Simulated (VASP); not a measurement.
# MoOs (P-6m2) in VASP: further runs, part 2 of 2

VASP 6.6.1. Earlier steps stand in the parts before.

**3. Single point, PBEsol**

Contents of INCAR:

```
SYSTEM = MoOs
PREC = Accurate ; ENCUT = 520
EDIFF = 1E-6 ; ISMEAR = 0
SIGMA = 0.1 ; LREAL = .FALSE.
LASPH = .TRUE. ; NELM = 60
ALGO = Normal ; ISIF = 2
LWAVE = .FALSE. ; LCHARG = .FALSE.
GGA = PS ; NBANDS = 18
```

Contents of KPOINTS:

```
regular mesh
0
G
  4 4 2
  0 0 0
```

Contents of POSCAR:

```
MoOs
1.0
    2.7817556900      0.0000000000      0.0000000000
   -1.3908778400      2.4090710900      0.0000000000
    0.0000000000      0.0000000000      4.5070550000
Mo Os
1 1
Direct
    0.6666666700      0.3333333300      0.5000000000
    0.3333333300      0.6666666700      0.0000000000
```

Potentials or basis: VASP PAW PBE potentials, release 64 (Mo_sv, Os).

Launch:

```
$ cat potpaw_PBE.64/Mo_sv/POTCAR potpaw_PBE.64/Os/POTCAR > POTCAR
$ mpirun -np 1 vasp_std > vasp.out
```

OUTCAR:

```text
SYSTEM = MoOs
   PREC = Accurate
   ENCUT = 520
   EDIFF = 1E-6
   ISMEAR = 0
   LREAL = .FALSE.
   LASPH = .TRUE.
   NELM = 60
   ISIF = 2
   GGA = PS

 ion  position               nearest neighbor table
   1  0.667  0.333  0.500-   2 2.77   2 2.77   2 2.77   2 2.77   2 2.77   2 2.77
   2  0.333  0.667  0.000-   1 2.77   1 2.77   1 2.77   1 2.77   1 2.77   1 2.77

  LATTYP: Found a hexagonal cell.
 ALAT       =     2.7817556900
 C/A-ratio  =     1.6202195672

  Lattice vectors:

 A1 = (   2.7817556900,   0.0000000000,   0.0000000000)
 A2 = (  -1.3908778400,   2.4090710900,   0.0000000000)
 A3 = (   0.0000000000,   0.0000000000,   4.5070550000)

Analysis of symmetry for initial positions (statically):
=====================================================================
 Subroutine PRICEL returns:
 Original cell was already a primitive cell.

 Routine SETGRP: Setting up the symmetry group for a
 hexagonal supercell.

 Subroutine GETGRP returns: Found 12 space group operations
 (whereof 12 operations were pure point group operations)
 out of a pool of 24 trial point group operations.

The static configuration has the point symmetry D_3h.

Analysis of symmetry for dynamics (positions and initial velocities):
=====================================================================
 Subroutine PRICEL returns:
 Original cell was already a primitive cell.

 Routine SETGRP: Setting up the symmetry group for a
 hexagonal supercell.

 Subroutine GETGRP returns: Found 12 space group operations
 (whereof 12 operations were pure point group operations)
 out of a pool of 24 trial point group operations.

The dynamic configuration has the point symmetry D_3h.

 Subroutine INISYM returns: Found 12 space group operations
 (whereof 12 operations are pure point group operations),
 and found     1 'primitive' translations

----------------------------------------------------------------------------------------

[... 94 lines left out ...]
     AMIX     =   0.40;   BMIX     =  1.00
     AMIX_MAG =   1.60;   BMIX_MAG =  1.00
  volume/ion in A,a.u.               =      15.10       101.91
  Fermi-wavevector in a.u.,A,eV,Ry     =   1.472975  2.783518 29.519934  2.169654
  Thomas-Fermi vector in A             =   2.587924
   LORBIT       =      0    0 simple, 1 ext, 2 COOP (PROOUT), +10 PAW based schemes
   GGA     = PS    functional components
   LHFCALC =     F    Hartree Fock is set to
   AEXX    =    0.0000 exact exchange contribution
   IVDW    =     0    specifies the selected vdW correction
   LEPSILON=     F    determine dielectric tensor
   LRPA    =     F    only Hartree local field effects (RPA)
 non-spin polarized calculation
 Gauss-broadening in eV      SIGMA  =   0.10
  energy-cutoff  :      520.00
  volume of cell :       30.20
 maximum number of plane-waves:       834
 NGX is ok and might be reduce to    24
   NGX = 11   NGY = 11   NGZ = 17

 number of electron      22.0000000 magnetization

 Free energy of the ion-electron system (eV)
  ---------------------------------------------------
  ext. energy  EPLUGINS =         0.00000000
  ---------------------------------------------------
  free energy    TOTEN  =       -23.63876181 eV

  energy without entropy =      -23.61081590  energy(sigma->0) =      -23.62478886

 E-fermi :  10.0367     XC(G=0): -13.7051

 val. band max:        9.9084718229   @ k =   0.0000   0.0000   0.0000
 cond. band min:      10.0682804799   @ k =   0.2500   0.0000   0.0000
 fundamental gap:      0.1598086570
 Fermi energy:        10.0367447384

 k-point     1 :       0.0000    0.0000    0.0000
  band No.  band energies     occupation
      1     -50.4091      2.00000
      2     -24.6296      2.00000
      3     -23.8394      2.00000
      4     -23.8394      2.00000
      5       1.3602      2.00000
      6       4.5503      2.00000
[... 145 lines left out ...]
      5       5.3676      2.00000
      6       5.5941      2.00000
[... 10 lines left out ...]
     17      21.1740      0.00000
     18      23.8135      0.00000

------------------------ aborting loop because EDIFF is reached ----------------------------------------

  FORCE on cell =-STRESS in cart. coord.  units (eV):
  Direction    XX          YY          ZZ          XY          YZ          ZX
  --------------------------------------------------------------------------------------
  -------------------------------------------------------------------------------------
  Total       -0.8947617     -0.8947617     -3.1193975     -0.0000000      0.0000000      0.0000000
  in kB      -47.4631436    -47.4631434   -165.4702213     -0.0000001      0.0000000      0.0000000
  external PRESSURE =     -86.7988361 kB  Pullay stress =       0.0000000 kB

 VOLUME and BASIS-vectors are now :
 -----------------------------------------------------------------------------
  energy-cutoff  :      520.00
  volume of cell :       30.20
      direct lattice vectors                 reciprocal lattice vectors
     2.781755690  0.000000000  0.000000000     0.359485200  0.207548877  0.000000000
    -1.390877840  2.409071090  0.000000000     0.000000000  0.415097755  0.000000000
     0.000000000  0.000000000  4.507055000     0.000000000  0.000000000  0.221874373

 POSITION                                       TOTAL-FORCE (eV/Angst)
 -----------------------------------------------------------------------------------
      1.39088      0.80302      2.25353         0.000000     -0.000000      0.000000
     -0.00000      1.60605      0.00000         0.000000      0.000000      0.000000
 -----------------------------------------------------------------------------------
    total drift:                               -0.000023      0.000013      0.000000

  FREE ENERGIE OF THE ION-ELECTRON SYSTEM (eV)
  ---------------------------------------------------
  free  energy   TOTEN  =       -23.6387618144 eV

  energy  without entropy=      -23.6108159041  energy(sigma->0) =      -23.62478886
```

OSZICAR:

```text
N       E                     dE             d eps       ncg     rms          rms(c)
DAV:   1     0.188424666563E+03    0.18842E+03   -0.13115E+04   288   0.125E+03
DAV:   2    -0.198899104125E+02   -0.20831E+03   -0.20210E+03   298   0.386E+02
DAV:   3    -0.251202151006E+02   -0.52303E+01   -0.51685E+01   344   0.616E+01
DAV:   4    -0.251576317645E+02   -0.37417E-01   -0.37352E-01   306   0.531E+00
DAV:   5    -0.251579071234E+02   -0.27536E-03   -0.27535E-03   312   0.487E-01    0.214E+01
DAV:   6    -0.242813453141E+02    0.87656E+00   -0.44740E+00   396   0.135E+01    0.868E+00
DAV:   7    -0.246103998998E+02   -0.32905E+00   -0.11666E+01   352   0.151E+01    0.777E+00
DAV:   8    -0.236625539929E+02    0.94785E+00   -0.26826E+00   368   0.889E+00    0.151E+00
DAV:   9    -0.236433725529E+02    0.19181E-01   -0.96963E-02   308   0.181E+00    0.946E-01
DAV:  10    -0.236394425737E+02    0.39300E-02   -0.90657E-03   314   0.717E-01    0.371E-01
DAV:  11    -0.236396333006E+02   -0.19073E-03   -0.52279E-03   352   0.410E-01    0.268E-01
DAV:  12    -0.236387988620E+02    0.83444E-03   -0.88531E-04   318   0.167E-01    0.845E-02
DAV:  13    -0.236387767579E+02    0.22104E-04   -0.12209E-04   340   0.704E-02    0.400E-02
DAV:  14    -0.236387646548E+02    0.12103E-04   -0.14288E-05   308   0.218E-02    0.180E-02
DAV:  15    -0.236387619157E+02    0.27391E-05   -0.43275E-06   292   0.112E-02    0.769E-03
DAV:  16    -0.236387618144E+02    0.10137E-06   -0.26644E-07   156   0.478E-03
   1 F= -.23638762E+02 E0= -.23624789E+02  d E =-.279459E-01
```

Run time: 6.4 s. Hardware: 1 thread of Intel Xeon Platinum 8375C at 2.90GHz (Ice Lake), shared host; peak memory 0.15 GiB.

Results:

```
Free energy            : -23.6388 eV
Pressure               : -8.7 GPa
Band gap on the k mesh : none (metal or under the smearing width)
```

Stress tensor (GPa, compression positive):
```
 -4.75   0.00   0.00
  0.00  -4.75   0.00
  0.00   0.00 -16.55
```

Levels at points of the mesh, in eV from the Fermi level:
```tsv
k point	band 9	band 10	band 11	band 12	band 13	band 14
(0.00, 0.00, 0.00)	-1.35	-0.13	-0.13	0.04	0.04	1.14
(0.50, 0.00, 0.00)	-1.20	-1.06	-0.42	2.78	3.94	4.68
(0.00, 0.00, 0.50)	-2.09	-1.57	-1.04	-1.04	1.88	1.88
(0.50, 0.00, 0.50)	-0.24	0.75	1.11	1.86	2.88	4.02
```

Caveat: the k mesh is coarse (spacing up to 0.70 Å⁻¹), so the values aren't converged; the PAW data sets were made with another functional, which shifts forces and pressure a little. The run has no spin-orbit coupling, so splittings on Os are missing.

**4. Single point, PBEsol**

Contents of INCAR:

```
ALGO     = Normal         # electronic algorithm
EDIFF    = 1E-7           # SCF threshold, eV
ENCUT    = 520            # plane-wave cutoff, eV
GGA      = PS             # functional
ISIF     = 2              # what is computed and relaxed
ISMEAR   = 0              # smearing method
LASPH    = True           # aspherical terms in the spheres
LCHARG   = False          # write CHGCAR
LREAL    = False          # projectors in reciprocal space
LWAVE    = False          # write WAVECAR
NBANDS   = 18             # bands
NELM     = 80             # most SCF steps
PREC     = Accurate       # precision mode
SIGMA    = 0.1            # smearing width, eV
```

Contents of KPOINTS:

```
k-points
0
Gamma
  6 6 3
```

POSCAR is that of step 3.

Launch:

```
$ cat potpaw_PBE.64/Mo_sv/POTCAR potpaw_PBE.64/Os/POTCAR > POTCAR
$ mpirun -np 1 vasp_std > vasp.out
```

Wall time 8.9 s (1 thread of Intel Xeon Platinum 8375C at 2.90GHz (Ice Lake), shared host); peak memory 0.15 GiB.

The run converged. Its results:

```
Free energy            : -23.8609 eV
Pressure               : -11.2 GPa
Band gap on the k mesh : none (metal or under the smearing width)
```

Stress tensor (GPa, compression positive):
```
-12.46   0.00   0.00
  0.00 -12.46   0.00
  0.00   0.00  -8.54
```

Levels at points of the mesh, in eV from the Fermi level:
| k point | band 9 | band 10 | band 11 | band 12 | band 13 | band 14 |
| --- | --- | --- | --- | --- | --- | --- |
| (0.00, 0.00, 0.00) | -1.67 | -0.50 | -0.50 | -0.31 | -0.31 | 0.85 |
| (0.50, 0.00, 0.00) | -1.51 | -1.38 | -0.74 | 2.38 | 3.60 | 4.30 |

Caveat: the k mesh is coarse (spacing up to 0.46 Å⁻¹), so the values aren't converged; the PAW data sets were made with another functional, which shifts forces and pressure a little.

**5. Single point, PBEsol**

Contents of INCAR:

```
PREC = Accurate
ENCUT = 520
EDIFF = 1E-6
ISMEAR = 0
SIGMA = 0.1
LREAL = F
LASPH = T
NELM = 80
ALGO = Normal
ISIF = 2
LWAVE = F
LCHARG = T
GGA = PS
LELF = T
LVHAR = T
NBANDS = 18
```

Contents of KPOINTS:

```
regular mesh
0
Gamma
  7 7 4
```

POSCAR is that of step 4.

Launch:

```
$ cat potpaw_PBE.64/Mo_sv/POTCAR potpaw_PBE.64/Os/POTCAR > POTCAR
$ mpirun -np 1 vasp_std > vasp.out
```

It took 12 s on 1 thread of Intel Xeon Platinum 8375C at 2.90GHz (Ice Lake), shared host; peak memory 0.16 GiB.

Results (log left out):

```
Free energy            : -23.8162 eV
Pressure               : -10.8 GPa
Band gap on the k mesh : none (metal or under the smearing width)
```

Stress tensor (GPa, compression positive):
```
-10.39   0.00   0.00
  0.00 -10.39   0.00
  0.00   0.00 -11.51
```

Levels at points of the mesh, in eV from the Fermi level:
```
           k point  band 8  band 9  band 10  band 11  band 12  band 13  band 14  band 15
(0.00, 0.00, 0.00)   -1.98   -1.44    -0.25    -0.25    -0.08    -0.08     1.06     3.13
(0.00, 0.00, 0.50)   -2.19   -2.19    -1.64    -1.17    -1.17     1.74     1.74     2.79
```

Caveat: the k mesh is coarse (spacing up to 0.37 Å⁻¹), so the values aren't converged; the PAW data sets were made with another functional, which shifts forces and pressure a little.

**6. Single point, PBEsol**

Contents of INCAR:

```
PREC = Accurate ; ENCUT = 520
EDIFF = 1E-6 ; ISMEAR = 0
SIGMA = 0.1 ; LREAL = False
LASPH = True ; NELM = 80
ALGO = Normal ; ISIF = 2
LWAVE = False ; LCHARG = True
GGA = PS ; LELF = True
LVHAR = True ; NBANDS = 18
```

Contents of KPOINTS:

```
Automatic mesh
0
Gamma
  9 9 5
```

POSCAR is that of step 5.

Potentials or basis: VASP PAW PBE potentials, release 64 (Mo_sv, Os).

Launch:

```
$ cat potpaw_PBE.64/Mo_sv/POTCAR potpaw_PBE.64/Os/POTCAR > POTCAR
$ mpirun -np 1 vasp_std > vasp.out
```

It took 16 s on 1 thread of Intel Xeon Platinum 8375C at 2.90GHz (Ice Lake), shared host; peak memory 0.16 GiB.

It converged, with:

| Property | Result |
| --- | --- |
| Free energy | -23.8544 eV |
| Pressure | -11.2 GPa |
| Band gap on the k mesh | none (metal or under the smearing width) |

Stress tensor (GPa, compression positive):
```
-11.00   0.00   0.00
  0.00 -11.00   0.00
  0.00   0.00 -11.49
```

Levels at points of the mesh, in eV from the Fermi level:
```csv
k point,band 8,band 9,band 10,band 11,band 12,band 13,band 14,band 15
"(0.00, 0.00, 0.00)",-2.08,-1.57,-0.39,-0.39,-0.19,-0.19,0.95,2.99
```

Caveat: the PAW data sets were made with another functional, which shifts forces and pressure a little. Spin-orbit coupling is left out, which matters for the levels of Os.

**7. Single point, PBEsol**

Contents of INCAR:

```
PREC = Accurate ; ENCUT = 520
EDIFF = 1E-7 ; ISMEAR = 0
SIGMA = 0.1 ; LREAL = False
LASPH = True ; NELM = 60
ALGO = Normal ; ISIF = 2
LWAVE = False ; LCHARG = False
GGA = PS ; NBANDS = 18
```

Contents of KPOINTS:

```
Automatic mesh
0
Gamma
  11 11 6
```

POSCAR is that of step 6.

Potentials or basis: VASP PAW PBE potentials, release 64 (Mo_sv, Os).

Launch:

```
$ cat potpaw_PBE.64/Mo_sv/POTCAR potpaw_PBE.64/Os/POTCAR > POTCAR
$ mpirun -np 1 vasp_std > vasp.out
```

OUTCAR:

```text
PREC = Accurate
   ENCUT = 520
   EDIFF = 1E-7
   ISMEAR = 0
   LREAL = False
   LASPH = True
   NELM = 60
   ISIF = 2
   GGA = PS

 ion  position               nearest neighbor table
   1  0.667  0.333  0.500-   2 2.77   2 2.77   2 2.77   2 2.77   2 2.77   2 2.77
   2  0.333  0.667  0.000-   1 2.77   1 2.77   1 2.77   1 2.77   1 2.77   1 2.77

  LATTYP: Found a hexagonal cell.
 ALAT       =     2.7817556900
 C/A-ratio  =     1.6202195672

  Lattice vectors:

 A1 = (   2.7817556900,   0.0000000000,   0.0000000000)
 A2 = (  -1.3908778400,   2.4090710900,   0.0000000000)
 A3 = (   0.0000000000,   0.0000000000,   4.5070550000)

Analysis of symmetry for initial positions (statically):
=====================================================================
 Subroutine PRICEL returns:
 Original cell was already a primitive cell.

 Routine SETGRP: Setting up the symmetry group for a
 hexagonal supercell.

[... 155 lines left out ...]
   NGX = 11   NGY = 11   NGZ = 17

 number of electron      22.0000001 magnetization

 Free energy of the ion-electron system (eV)
  ---------------------------------------------------
  ext. energy  EPLUGINS =         0.00000000
  ---------------------------------------------------
  free energy    TOTEN  =       -23.84512052 eV

  energy without entropy =      -23.83629189  energy(sigma->0) =      -23.84070621

 E-fermi :  10.1077     XC(G=0): -13.7120

 val. band max:       10.0660881830   @ k =   0.2727   0.2727   0.5000
 cond. band min:      10.1210095054   @ k =   0.0909   0.0000   0.0000
 fundamental gap:      0.0549213225
 Fermi energy:        10.1076799978

 k-point     1 :       0.0000    0.0000    0.0000
  band No.  band energies     occupation
      1     -50.4618      2.00000
      2     -24.6393      2.00000
      3     -23.9088      2.00000
      4     -23.9088      2.00000
      5       1.3836      2.00000
      6       4.5292      2.00000
[... 481 lines left out ...]
      5       3.5281      2.00000
      6       5.8748      2.00000
[... 10 lines left out ...]
     17      21.3752      0.00000
     18      25.3715      0.00000

 [... further k-points ...]
[... 5 lines left out ...]
  --------------------------------------------------------------------------------------
  -------------------------------------------------------------------------------------
  Total       -1.8830350     -1.8830350     -2.4206676     -0.0000000      0.0000000     -0.0000000
  in kB      -99.8866645    -99.8866641   -128.4056925     -0.0000002      0.0000000     -0.0000000
  external PRESSURE =    -109.3930070 kB  Pullay stress =       0.0000000 kB

 VOLUME and BASIS-vectors are now :
 -----------------------------------------------------------------------------
  energy-cutoff  :      520.00
  volume of cell :       30.20
      direct lattice vectors                 reciprocal lattice vectors
     2.781755690  0.000000000  0.000000000     0.359485200  0.207548877  0.000000000
    -1.390877840  2.409071090  0.000000000     0.000000000  0.415097755  0.000000000
     0.000000000  0.000000000  4.507055000     0.000000000  0.000000000  0.221874373

 POSITION                                       TOTAL-FORCE (eV/Angst)
 -----------------------------------------------------------------------------------
      1.39088      0.80302      2.25353         0.000000      0.000000      0.000000
     -0.00000      1.60605      0.00000        -0.000000     -0.000000      0.000000
 -----------------------------------------------------------------------------------
    total drift:                               -0.000023      0.000013      0.000000

  FREE ENERGIE OF THE ION-ELECTRON SYSTEM (eV)
  ---------------------------------------------------
  free  energy   TOTEN  =       -23.8451205207 eV

  energy  without entropy=      -23.8362918919  energy(sigma->0) =      -23.84070621
```

OSZICAR:

```text
N       E                     dE             d eps       ncg     rms          rms(c)
DAV:   1     0.189079665044E+03    0.18908E+03   -0.13108E+04  2304   0.124E+03
DAV:   2    -0.201410883630E+02   -0.20922E+03   -0.20359E+03  2450   0.392E+02
DAV:   3    -0.253906361699E+02   -0.52495E+01   -0.51531E+01  2714   0.616E+01
DAV:   4    -0.254317840141E+02   -0.41148E-01   -0.41060E-01  2562   0.555E+00
DAV:   5    -0.254320514411E+02   -0.26743E-03   -0.26742E-03  2546   0.486E-01    0.216E+01
DAV:   6    -0.242786314893E+02    0.11534E+01   -0.39563E+00  3220   0.136E+01    0.793E+00
DAV:   7    -0.245254033284E+02   -0.24677E+00   -0.80898E+00  2894   0.144E+01    0.671E+00
DAV:   8    -0.238517421941E+02    0.67366E+00   -0.35046E+00  3060   0.915E+00    0.110E+00
DAV:   9    -0.238461711728E+02    0.55710E-02   -0.68929E-02  2442   0.170E+00    0.624E-01
DAV:  10    -0.238453233802E+02    0.84779E-03   -0.14068E-03  2484   0.350E-01    0.207E-01
DAV:  11    -0.238451371562E+02    0.18622E-03   -0.74252E-04  2580   0.152E-01    0.861E-02
DAV:  12    -0.238451221452E+02    0.15011E-04   -0.37558E-05  2510   0.614E-02    0.273E-02
DAV:  13    -0.238451213252E+02    0.81993E-06   -0.16263E-06  2586   0.837E-03    0.154E-02
DAV:  14    -0.238451206875E+02    0.63779E-06   -0.21218E-06  3040   0.981E-03    0.363E-03
DAV:  15    -0.238451205557E+02    0.13179E-06   -0.14461E-07  1292   0.270E-03    0.607E-04
DAV:  16    -0.238451205207E+02    0.35015E-07   -0.15841E-08  1246   0.964E-04
   1 F= -.23845121E+02 E0= -.23840706E+02  d E =-.882863E-02
```

Run time: 26 s. Hardware: 1 thread of Intel Xeon Platinum 8375C at 2.90GHz (Ice Lake), shared host; peak memory 0.18 GiB.

What came out:

| Item | Value |
| --- | --- |
| Free energy | -23.8451 eV |
| Pressure | -10.9 GPa |
| Band gap on the k mesh | none (metal or under the smearing width) |

Caveat: the PAW data sets were made with another functional, which shifts forces and pressure a little.

**8. The runs side by side**

| k mesh | mesh quality | gap on the mesh (eV) | pressure (GPa) |
| --- | --- | --- | --- |
| 3 × 3 × 2 | coarse | none | -5.0 |
| 4 × 4 × 2 | coarse | none | -8.7 |
| 6 × 6 × 3 | coarse | none | -11.2 |
| 7 × 7 × 4 | coarse | none | -10.8 |
| 9 × 9 × 5 | not flagged | none | -11.2 |
| 11 × 11 × 6 | not flagged | none | -10.9 |

Alike in all rows: task single point; level PBEsol; potentials or basis VASP PAW PBE potentials, release 64 (Mo_sv, Os); no spin polarisation; cell as given; cutoff (eV) 520; smearing gaussian 0.1 eV.

Caveats: some runs use coarse meshes; the PAW data sets were made with another functional, which shifts forces and pressure a little.

Total energies depend on the potentials used, so only differences within one code and one set of settings carry meaning.
